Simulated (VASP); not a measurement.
A run of VASP 6.6.1 is set up as follows.

INCAR

```
SYSTEM = ZnIr
PREC = Accurate
ENCUT = 520
EDIFF = 1E-6
ISMEAR = -1
SIGMA = 0.05
LREAL = .FALSE.
LASPH = .TRUE.
NELM = 100
ALGO = Normal
ISIF = 2
LWAVE = .FALSE.
LCHARG = .FALSE.
LDIPOL = .TRUE.
IDIPOL = 3
DIPOL = 0.5 0.5 0.500
GGA = PE
EFIELD = 0.1
LVHAR = .TRUE.
LVACPOTAV = .TRUE.
```

The input KPOINTS:

```
regular mesh
0
G
  11 11 1
  0 0 0
```

The input POSCAR:

```
ZnIr
1.0
    2.7771790596      0.0000000000      0.0000000000
   -1.3885895298      2.4051076165      0.0000000000
    0.0000000000      0.0000000000     25.4096551750
Zn Ir
3 3
Direct
    0.6666666700      0.3333333400      0.2951633916
    0.6666666700      0.3333333400      0.4590326783
    0.6666666700      0.3333333400      0.6229019651
    0.0000000000      0.0000000000      0.3770980349
    0.0000000000      0.0000000000      0.5409673217
    0.0000000000      0.0000000000      0.7048366084
```

Potentials or basis: VASP PAW PBE potentials, release 64 (Zn, Ir).

Launch:

```sh
$ cat potpaw_PBE.64/Zn/POTCAR potpaw_PBE.64/Ir/POTCAR > POTCAR
$ mpirun -np 1 vasp_std > vasp.out
```

**Question.** What does it give for the work function of the upper face?

**Answer.** 5.15 eV.

**Question.** What does it give for the work function of the lower face?

**Answer.** 4.90 eV.

**Question.** What does it give for the band gap on the k mesh?

**Answer.** None (metal or under the smearing width).

**Question.** Predict the largest force.

**Answer.** 0.534 eV/Å.

Forces on the atoms (eV/Å):
```
Zn   0.000  0.000 -0.534
Zn   0.000  0.000 -0.127
Zn   0.000  0.000  0.482
Ir   0.000  0.000  0.305
Ir   0.000  0.000 -0.047
Ir   0.000  0.000 -0.079
```

Spin-orbit coupling is left out, which matters for the levels of Ir.

The VASP run behind this took 4.6 min (wall time) on one MPI rank of Intel Xeon Platinum 8259CL (Skylake/Cascade Lake). The host was shared with other jobs.
